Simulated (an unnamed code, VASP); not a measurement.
**Cross-check of LuAs (Fm-3m) between VASP and the unnamed code**

Aim: how closely do two programs agree when they are given the same cell, functional and k mesh? The cell is taken from a series of runs on this material, whose earlier steps may have relaxed, scaled, displaced or heated it; both programs get it as it stands.

Calculated with the unnamed code; plane waves, with VASP 6.6.1 beside it; PBE.

## 1. Set-up

It takes space group Fm-3m (No. 225, cubic). Conventional cell: a = 5.676 Å, b = 5.676 Å, c = 5.676 Å, α = 90.00°, β = 90.00°, γ = 90.00°. Lu has 6 As at 2.84 Å nearest. As has 6 Lu at 2.84 Å nearest. Farther neighbours are not listed.

## 2. The unnamed code: relaxation of cell and atoms, PBE

The unnamed code runs on its default PAW (the set named soft_2) files.

The relaxed volume is the usual yardstick between codes: in a stiff, nearly cubic crystal its relative difference is about their pressure difference at one cell divided by the bulk modulus.

Input file input.yaml:

```yaml
crystal:
  lattice:
    - [0.0, 2.8381907, 2.8381907]
    - [2.8381907, 0.0, 2.8381907]
    - [2.8381907, 2.8381907, 0.0]
  atoms:
    - { symbol: Lu, position: [0.5, 0.5, 0.5] }
    - { symbol: As, position: [0.0, 0.0, 0.0] }
basis:
  ecutwfc: 420
  xc_grid: 2
hamiltonian:
  xc: pbe
kpoints:
  mp_grid: { grid: [12, 12, 12] }
scf:
  occupations: { method: fermi_dirac, width: 0.05 }
  max_iter: 150
output:
  forces: true
  stress: true
relax:
  f_tol: 0.01
  max_steps: 60
  cell: {}
checkpoint:
  write: "../pbe.run"
  compress: false
  write_wavefunctions: false
  write_every: 100000
```

On the command line:

```sh
$ dft run input.yaml --threads 1 --pin off --max-ram 2355MiB --backend cpu --events-out ev --progress --plain --runs-dir out
```

Numbers of over 12 decimals in the logs are rounded to 6 here.

What it wrote:

```text
Engine: dft, aarch64-unknown-linux-gnu
Pseudopotentials: kind: paw
Pseudopotential: Lu, paw, valence charge 25, recommended cutoff 420 eV (normal), Lu.paw
Pseudopotential: As, paw, valence charge 15, recommended cutoff 420 eV (normal), As.paw
Functional definition: PBE
  parameter kappa = 0.804
  parameter beta = 0.066725
  exchange = pbe_x(kappa = kappa, mu = beta*pi^2/3)
  correlation = pbe_c(beta = beta)
Crystal: 2 atoms, lattice volume = 45.725 Å³
Basis set: ecut = 420 eV, 893 PW (Γ), exchange–correlation on 54×54×54 points (8 copies of the dense FFT grid, shifted against one another)
Bands: 24, of which v1, the nominal top of the filled ones, is band 20 counted from 1 (19 counted from 0)
Symmetry: 48 space group operations
Space group: Fm-3m (ITA 225), of the structure as read, at distance tolerance 3.6e-5 Å
k-points: 72 of 1728
Non-local potential: Lu, projectors of the file, l = 0: 3, l = 1: 2, l = 2: 2, l = 3: 3
Non-local potential: As, projectors of the file, l = 0: 2, l = 1: 2, l = 2: 3, l = 3: 1
PAW form: soft (Blöchl's): semilocal exchange-correlation on the pseudo side does not see the compensation charge
PAW one-centre angular grid: Lu, 590 points (default); XC on 64 Gauss nodes
PAW one-centre angular grid: As, 590 points (default); XC on 64 Gauss nodes
Initial density: superposition of atomic densities (neutral atoms: chi_scale 0, normalization atom), corrected by the library's trained network
Initial wavefunctions: pseudopotential atomic-orbital guess
Functional: x = pbe(κ = 0.804, μ = 0.219515), c = pbe(β = 0.066725)
SCF iter   1: F=—  HF=-19591.435004 eV  |F-HF|=—  |Δ(HF+E_count)|=         —  Δρ=7.39e-4  dr2=3.36e-4  ethr=1.77e-3  ⟨swp⟩=5.0  Hψ=8353  notcnv=0
preconditioner: auto → Kerker (q_TF=auto, 2.668 Å⁻¹)  [metal: Δε(μ)=0.107 eV  Ē_g=12.964 eV  σ=0.050 eV  W_gap=0.41  n_scr=14 (ndim 8)  ℏωp=29.1 eV  f_vac=0.000  D(μ)=0.22/eV (n_scr^D=0)]
SCF iter   2: F=—  HF=-19591.432972 eV  |F-HF|=—  |Δ(HF+E_count)|=   2.03e-3  Δρ=4.28e-4  dr2=9.51e-5  ethr=8.40e-7  ⟨swp⟩=3.4  Hψ=5302  notcnv=0
SCF iter   3: F=—  HF=-19591.432985 eV  |F-HF|=—  |Δ(HF+E_count)|=   1.33e-5  Δρ=2.30e-4  dr2=3.22e-5  ethr=2.38e-7  ⟨swp⟩=2.0  Hψ=3081  notcnv=0
SCF iter   4: F=—  HF=-19591.432986 eV  |F-HF|=—  |Δ(HF+E_count)|=   2.15e-7  Δρ=9.90e-5  dr2=2.16e-6  ethr=8.05e-8  ⟨swp⟩=2.0  Hψ=3168  notcnv=0
SCF iter   5: F=—  HF=-19591.432985 eV  |F-HF|=—  |Δ(HF+E_count)|=   1.09e-6  Δρ=4.67e-5  dr2=4.81e-7  ethr=5.40e-9  ⟨swp⟩=3.5  Hψ=4386  notcnv=0
SCF iter   6: F=—  HF=-19591.432985 eV  |F-HF|=—  |Δ(HF+E_count)|=   4.45e-7  Δρ=1.56e-5  dr2=7.17e-8  ethr=2.50e-10  ⟨swp⟩=5.5  Hψ=10002  notcnv=0
SCF iter   7: F=-19591.432985 eV  HF=-19591.432985 eV  |F-HF|=8.31e-9  |Δ(HF+E_count)|=   2.97e-9  Δρ=4.73e-6  dr2=7.98e-9  ethr=1.79e-10  ⟨swp⟩=5.7  Hψ=8235  notcnv=0
SCF 1 converged in 7 iterations: F = -19591.432985 eV  dr2 = 7.98e-9
  greatest PAW one-centre occupation: 0.999 electrons in one spin orbital (limit 2), on the As atom at site 1 (counted from 0), in its partial waves of l = 2
relax step   1: F+E_penalty+E_count = -19591.43298502 eV  Δ(F+E_penalty+E_count) = +0.000e0 eV  max|allowed force component| = 3.574e-28 eV/Å  Δτ_max = 0.0000 Å  P = +0.837 GPa  Ω = 45.725 Å³  (7 SCF iters, dr2 threshold 1.00e-7 eV, accepted)
[...]
relax step   2: F+E_penalty+E_count = -19591.43246405 eV  Δ(F+E_penalty+E_count) = +5.210e-4 eV  max|allowed force component| = 1.712e-28 eV/Å  Δτ_max = 0.0000 Å  P = -0.891 GPa  Ω = 46.738 Å³  energy of the carried Pulay correction = -2.529e-4 eV  (7 SCF iters, dr2 threshold 2.00e-7 eV, rejected (line search))
[...]
relax step   3: F+E_penalty+E_count = -19591.43409840 eV  Δ(F+E_penalty+E_count) = -1.113e-3 eV  max|allowed force component| = 2.046e-29 eV/Å  Δτ_max = 0.0000 Å  P = -0.014 GPa  Ω = 46.210 Å³  energy of the carried Pulay correction = -1.219e-4 eV  (11 SCF iters, accepted)
[...]
relax step   4: F+E_penalty+E_count = -19591.43422147 eV  Δ(F+E_penalty+E_count) = -1.231e-4 eV  max|allowed force component| = 3.247e-29 eV/Å  Δτ_max = 0.0000 Å  P = -0.012 GPa  Ω = 46.210 Å³  stress off target by 1.23e-2 GPa  SCF on the basis re-selected at this cell (its energy is not comparable with the rows above)  (6 SCF iters)
basis re-selected at this cell: Δ(F+E_penalty+E_count) = -1.231e-4 eV, ΔP = +0.002 GPa vs the last step (what re-selecting the basis moved, of the pressure what is left beyond the Pulay correction that the steps carried, after the strain that the cell walked since its last selection, with what the two solves' SCF thresholds leave and, on support functions, any second-order correction that the steps lacked; it is no m [...]
SCF converged after 6 iterations
Free energy (F): -19591.434221 eV
Harris-Foulkes:  -19591.434221 eV  (|F-HF|=2.36e-10)
Internal energy: -19591.432332 eV  (E = F + TS)
E sigma→0 (E₀):  -19591.433277 eV
Entropy (-TS):   -0.001890 eV (-0.945 meV/atom)
Fermi energy:    13.386732 eV
--- Per-component energies (eV) ---
  E_band       = -187.615278
  E_kinetic    = 523.235989
  E_local      = -8244.116304  (includes V_loc(G=0)·N_el)
  E_nonlocal   = -95.260626
  E_hartree    = 3691.264445
  E_xc         = -298.987289
  E_vxc        = -339.714896  (∫ρ·V_xc dr)
  E_paw        = -9208.871690  (= ΣΔE_a)
  E_vpaw       = 585.711685  (= ΣTr[D̂ρ^β])
  E_aug_tail   = 0.000031  (compensation charges beyond the density's cutoff)
  E_ewald      = -5958.696887
  E_smearing   = -0.001890  (= −TS)
  E_closure    = -0.000000  (closes the sum)
  Σ components = -19591.434221   (vs F -19591.434221, Δ=0.00e0)
--- Forces (eV/Å), atoms counted from 1 ---
  atom   1  Lu     0.00000000    -0.00000000    -0.00000000
  atom   2  As     0.00000000     0.00000000     0.00000000
  max |Σ_I F_I| component: 6.21e-29 eV/Å
--- Stress (GPa, compression-positive) ---
       -0.012264      -0.000000      -0.000000
       -0.000000      -0.012264       0.000000
       -0.000000      -0.000000      -0.012264
  P = ⅓ Tr σ = -0.0123 GPa (-0.123 kbar)
--- Relaxed structure (3 steps of the walk, 2 accepted, 1 SCFs on fresh bases) ---
  F+E_penalty+E_count = -19591.43422147 eV   max|allowed force component| = 3.247e-29 eV/Å   (the final SCF, on the basis selected at the relaxed cell)
  cell:  # Å, volume = 46.2104 Å³
    - [0, 2.848196, 2.848196]
    - [2.848196, 0, 2.848196]
    - [2.848196, 2.848196, 0]
  atoms:
    - { symbol: Lu, position: [0.5, 0.5, 0.5] }
    - { symbol: As, position: [0, 0, 0] }
```

The job ended after 22 s (1 thread of Arm Neoverse V1, shared host; peak memory 0.38 GiB).

## 3. VASP: relaxation of cell and atoms, PBE

The same cell, functional, mesh and smearing now go to VASP, with its own data sets.

Lines of VASP's logs that name or quote its potential files are left out.

Input file INCAR:

```
SYSTEM = LuAs
PREC = Accurate
ENCUT = 600
EDIFF = 1E-6
ISMEAR = -1
SIGMA = 0.05
LREAL = .FALSE.
LASPH = .TRUE.
NELM = 80
ALGO = Normal
ISIF = 3
LWAVE = .FALSE.
LCHARG = .FALSE.
GGA = PE
IBRION = 2
NSW = 80
EDIFFG = -0.01
```

Input file POSCAR:

```
LuAs
1.0
    0.0000000000      2.8381907000      2.8381907000
    2.8381907000      0.0000000000      2.8381907000
    2.8381907000      2.8381907000      0.0000000000
Lu As
1 1
Direct
    0.5000000000      0.5000000000      0.5000000000
    0.0000000000      0.0000000000      0.0000000000
```

Input file KPOINTS:

```
regular mesh
0
G
  12 12 12
  0 0 0
```

The projector-augmented-wave data sets are Lu and As (PBE family, release 64).

On the command line:

```sh
$ mpirun -np 1 vasp_std > vasp.out
```

What it wrote:

```text
[banner, memory and clock lines left out]
POSCAR found type information on POSCAR LuAs
 POSCAR found :  2 types and       2 ions
 LDA part: xc-table for (Slater+PW92), standard interpolation
 POSCAR, INCAR and KPOINTS ok, starting setup
 FFT: planning ... GRIDC
 FFT: planning ... GRID_SOFT
 FFT: planning ... GRID
 WAVECAR not read
 entering main loop
N       E                     dE             d eps       ncg     rms          rms(c)
DAV:   1     0.143131573389E+03    0.14313E+03   -0.13793E+04  3417   0.537E+03
DAV:   2     0.186739336967E+01   -0.14126E+03   -0.13638E+03  2829   0.470E+02
DAV:   3    -0.118165161550E+02   -0.13684E+02   -0.13502E+02  4220   0.981E+01
DAV:   4    -0.124640866695E+02   -0.64757E+00   -0.64105E+00  4309   0.157E+01
DAV:   5    -0.124780596887E+02   -0.13973E-01   -0.13963E-01  3617   0.220E+00    0.607E+00
DAV:   6    -0.120872244894E+02    0.39084E+00   -0.10831E+00  4808   0.312E+01    0.312E+00
DAV:   7    -0.120543288467E+02    0.32896E-01   -0.35804E-01  3826   0.414E+00    0.103E+00
DAV:   8    -0.120518876151E+02    0.24412E-02   -0.35256E-02  4269   0.294E+00    0.160E-01
DAV:   9    -0.120520667951E+02   -0.17918E-03   -0.23504E-03  4589   0.907E-01    0.887E-02
DAV:  10    -0.120522630742E+02   -0.19628E-03   -0.56314E-04  3716   0.232E-01    0.292E-02
DAV:  11    -0.120522498577E+02    0.13216E-04   -0.12195E-04  4113   0.110E-01    0.472E-03
DAV:  12    -0.120522492890E+02    0.56871E-06   -0.67070E-06  3797   0.228E-02
   1 F= -.12052249E+02 E0= -.12051368E+02  d E =-.120522E+02
       N       E                     dE             d eps       ncg     rms          rms(c)
DAV:   1    -0.128238398170E+02   -0.77159E+00   -0.81802E+00  4805   0.428E+01    0.743E+00
DAV:   2    -0.120327607145E+02    0.79108E+00   -0.23125E+00  4754   0.224E+01    0.187E+00
DAV:   3    -0.120011883819E+02    0.31572E-01   -0.65078E-01  4529   0.429E+00    0.841E-01
DAV:   4    -0.120293449239E+02   -0.28157E-01   -0.57455E-02  4836   0.386E+00    0.564E-01
DAV:   5    -0.120529047897E+02   -0.23560E-01   -0.48846E-02  5357   0.160E+00    0.165E-01
DAV:   6    -0.120529684990E+02   -0.63709E-04   -0.22065E-03  3545   0.377E-01    0.110E-01
DAV:   7    -0.120533680409E+02   -0.39954E-03   -0.49032E-04  4497   0.410E-01    0.316E-02
DAV:   8    -0.120533647273E+02    0.33136E-05   -0.84668E-05  4553   0.113E-01    0.746E-03
DAV:   9    -0.120533650753E+02   -0.34800E-06   -0.53142E-06  3687   0.205E-02
   2 F= -.12053365E+02 E0= -.12052368E+02  d E =-.111579E-02
       N       E                     dE             d eps       ncg     rms          rms(c)
DAV:   1    -0.121913237628E+02   -0.13796E+00   -0.14874E+00  4592   0.177E+01    0.260E+00
DAV:   2    -0.120645892195E+02    0.12673E+00   -0.37284E-01  4529   0.187E+01    0.971E-01
DAV:   3    -0.120486190210E+02    0.15970E-01   -0.10716E-01  4911   0.202E+00    0.202E-01
DAV:   4    -0.120514770133E+02   -0.28580E-02   -0.10515E-02  4844   0.151E+00    0.146E-01
DAV:   5    -0.120541210030E+02   -0.26440E-02   -0.39480E-03  5386   0.403E-01    0.107E-01
DAV:   6    -0.120548435838E+02   -0.72258E-03   -0.11838E-03  4886   0.519E-01    0.143E-02
DAV:   7    -0.120548360297E+02    0.75540E-05   -0.75475E-05  3946   0.793E-02    0.173E-02
DAV:   8    -0.120548509806E+02   -0.14951E-04   -0.17931E-05  5075   0.502E-02    0.411E-03
DAV:   9    -0.120548521325E+02   -0.11519E-05   -0.13052E-06  2414   0.154E-02    0.188E-03
DAV:  10    -0.120548520685E+02    0.64019E-07   -0.34812E-07  1767   0.788E-03
   3 F= -.12054852E+02 E0= -.12053908E+02  d E =-.260278E-02
[... lines that VASP prints between these steps are left out, but for these:]
 reached required accuracy - stopping structural energy minimisation
```

From OUTCAR (step 3):

```text
 ion  position               nearest neighbor table
   1  0.500  0.500  0.500-   2 2.84   2 2.84   2 2.84   2 2.84   2 2.84   2 2.84
   2  0.000  0.000  0.000-   1 2.84   1 2.84   1 2.84   1 2.84   1 2.84   1 2.84

----------------------------------------------------------------------------------------

  volume of cell :      45.7251

  direct lattice vectors                    reciprocal lattice vectors
     0.000000000  2.838190700  2.838190700    -0.176168571  0.176168571  0.176168571
     2.838190700  0.000000000  2.838190700     0.176168571 -0.176168571  0.176168571
     2.838190700  2.838190700  0.000000000     0.176168571  0.176168571 -0.176168571

 Following reciprocal coordinates:
            Coordinates               Weight
  0.000000  0.000000  0.000000      1.000000
  0.083333  0.000000  0.000000      8.000000
  0.166667  0.000000  0.000000      8.000000
  0.250000  0.000000  0.000000      8.000000
  0.333333  0.000000  0.000000      8.000000
  0.416667  0.000000  0.000000      8.000000
  0.500000  0.000000  0.000000      4.000000
  0.083333  0.083333  0.000000      6.000000
  0.166667  0.083333  0.000000     24.000000
  0.250000  0.083333  0.000000     24.000000
  0.333333  0.083333  0.000000     24.000000
  0.416667  0.083333  0.000000     24.000000
  0.500000  0.083333  0.000000     24.000000
 -0.416667  0.083333  0.000000     24.000000
 -0.333333  0.083333  0.000000     24.000000
 -0.250000  0.083333  0.000000     24.000000
 -0.166667  0.083333  0.000000     24.000000
 -0.083333  0.083333  0.000000     12.000000
  0.166667  0.166667  0.000000      6.000000
  0.250000  0.166667  0.000000     24.000000
  0.333333  0.166667  0.000000     24.000000
  0.416667  0.166667  0.000000     24.000000
  0.500000  0.166667  0.000000     24.000000
 -0.416667  0.166667  0.000000     24.000000
 [... further k-points ...]
   k-points           NKPTS =     72   k-points in BZ     NKDIM =     72   number of bands    NBANDS=     19
[...]
6      -1.2990      2.00000
      7      -1.2146      2.00000
      8      -1.2127      2.00000
      9      -1.2040      2.00000
     10      -1.1998      2.00000
     11      -1.1946      2.00000
     12      -1.1857      2.00000
     13      -1.0445      2.00000
     14       1.5541      2.00000
     15       1.6039      2.00000
     16       6.8965      0.00000
     17       7.4587      0.00000
     18       7.7697      0.00000
     19       8.4349      0.00000

 k-point    15 :      -0.3333    0.0833    0.0000
  band No.  band energies     occupation
      1     -52.4954      2.00000
      2     -23.2366      2.00000
      3     -23.1503      2.00000
      4     -23.1408      2.00000
      5      -6.5800      2.00000
      6      -1.2875      2.00000
      7      -1.2156      2.00000
      8      -1.2135      2.00000
      9      -1.2120      2.00000
     10      -1.2080      2.00000
     11      -1.2006      2.00000
     12      -1.1852      2.00000
     13      -0.4876      2.00000
     14       1.7734      2.00000
     15       1.8100      2.00000
     16       6.3324      0.00000
     17       6.8080      0.00000
     18       7.5459      0.00000
     19       9.2603      0.00000

 k-point    16 :      -0.2500    0.0833    0.0000
  band No.  band energies     occupation
      1     -52.4961      2.00000
      2     -23.2086      2.00000
      3     -23.1480      2.00000
      4     -23.1373      2.00000
      5      -6.9863      2.00000
      6      -1.2789      2.00000
      7      -1.2319      2.00000
      8      -1.2234      2.00000
      9      -1.2153      2.00000
     10      -1.2048      2.00000
     11      -1.1993      2.00000
     12      -1.1852      2.00000
     13       0.3980      2.00000
     14       2.1233      2.00000
     15       2.2329      2.00000
     16       5.9980      0.00000
     17       6.1714      0.00000
     18       6.8969      0.00000
     19       8.3563      0.00000

 k-point    17 :      -0.1667    0.0833    0.0000
  band No.  band energies     occupation
      1     -52.4969      2.00000
      2     -23.1778      2.00000
      3     -23.1440      2.00000
      4     -23.1346      2.00000
      5      -7.3691      2.00000
      6      -1.2709      2.00000
      7      -1.2467      2.00000
      8      -1.2385      2.00000
      9      -1.2204      2.00000
     10      -1.1976      2.00000
     11      -1.1930      2.00000
     12      -1.1854      2.00000
     13       1.4639      2.00000
     14       2.6310      2.00000
     15       2.7908      2.00000
     16       5.6677      0.00000
     17       5.9026      0.00000
     18       6.2894      0.00000
     19       7.1920      0.00000

 [... further k-points ...]

------------------------ aborting loop because EDIFF is reached ----------------------------------------

  FORCE on cell =-STRESS in cart. coord.  units (eV):
  Direction    XX          YY          ZZ          XY          YZ          ZX
  --------------------------------------------------------------------------------------
  augment    92.54772    92.54772    92.54772    -0.00005    -0.00005    -0.00005
  -------------------------------------------------------------------------------------
  Total        0.0157576      0.0157576      0.0157576     -0.0000000     -0.0000000      0.0000000
  in kB        0.5441915      0.5441915      0.5441915     -0.0000000     -0.0000000      0.0000000
  external PRESSURE =       0.5441915 kB  Pullay stress =       0.0000000 kB

 VOLUME and BASIS-vectors are now :
 -----------------------------------------------------------------------------
  energy-cutoff  :      600.00
  volume of cell :       46.39
      direct lattice vectors                 reciprocal lattice vectors
     0.000000000  2.851932604  2.851932604    -0.175319711  0.175319711  0.175319711
     2.851932604  0.000000000  2.851932604     0.175319711 -0.175319711  0.175319711
     2.851932604  2.851932604 -0.000000000     0.175319711  0.175319711 -0.175319711

 POSITION                                       TOTAL-FORCE (eV/Angst)
 -----------------------------------------------------------------------------------
      2.85193      2.85193      2.85193        -0.000000      0.000000     -0.000000
      0.00000      2.85193      2.85193         0.000000     -0.000000      0.000000
 -----------------------------------------------------------------------------------
    total drift:                               -0.000000     -0.000000      0.000000

  FREE ENERGIE OF THE ION-ELECTRON SYSTEM (eV)
  ---------------------------------------------------
  free  energy   TOTEN  =       -12.0548520685 eV

  energy  without entropy=      -12.0529640092  energy(sigma->0) =      -12.05390804

 reached required accuracy - stopping structural energy minimisation

[... 7 further parts left out ...]
```

CONTCAR:

```
LuAs
   1.00000000000000
     0.0000000000000000    2.8519326035566221    2.8519326035566221
     2.8519326035566221    0.0000000000000000    2.8519326035566221
     2.8519326035566221    2.8519326035566221   -0.0000000000000000
  Lu              As
     1     1
Direct
     0.5000000000000000    0.5000000000000000    0.5000000000000000
     1.0000000000000000    0.0000000000000000    0.0000000000000000
```

## 4. Differences

Known differences besides the potentials themselves: the data sets hold 40 valence electrons in the unnamed code (on its default PAW (the set named soft_2) files) and 30 in VASP; the cutoff is 420 eV in the unnamed code and 600 eV in VASP; the unnamed code adds a Pulay correction to the stress that steers its cell, VASP none. Total energies have different zeros and are not compared.

Compared:

| quantity | unnamed code | VASP | difference |
| --- | --- | --- | --- |
| volume (Å³) | 46.21 | 46.39 | -0.39 % |
| edge a after relaxation, in the typed setting (Å) | 4.028 | 4.033 | -0.13 % |

## 5. Results

```
difference in volume (relaxation of cell and atoms, PBE) : -0.39 %
```

**Reading.** The difference in volume is -0.39 % (relaxation of cell and atoms, PBE), within the 1.2 % picked in this series as the mark of a large difference, as far as the stopping tolerances let one tell. The data sets hold unlike numbers of valence electrons (40 in the unnamed code and 30 in VASP), so part of the differences may come from the potentials. Such differences can come from data sets, numerical settings and the points named under the comparisons, not from the functional's error against experiment.

[Lines on the potential files, build, host, timing and source positions are cut from VASP's logs without a mark.]

[Logs are printed without paths, hosts, clocks, repeated set-up lines and the standing remarks that a program may print on its own settings, such as how far it seeks lower states.]

[Hosts, paths, dates, database ids (printed as entryN), source tags and the programs' standing remarks are cut or masked in the printed files.]

[VASP runs that did not converge can be left out without a line of their own.]
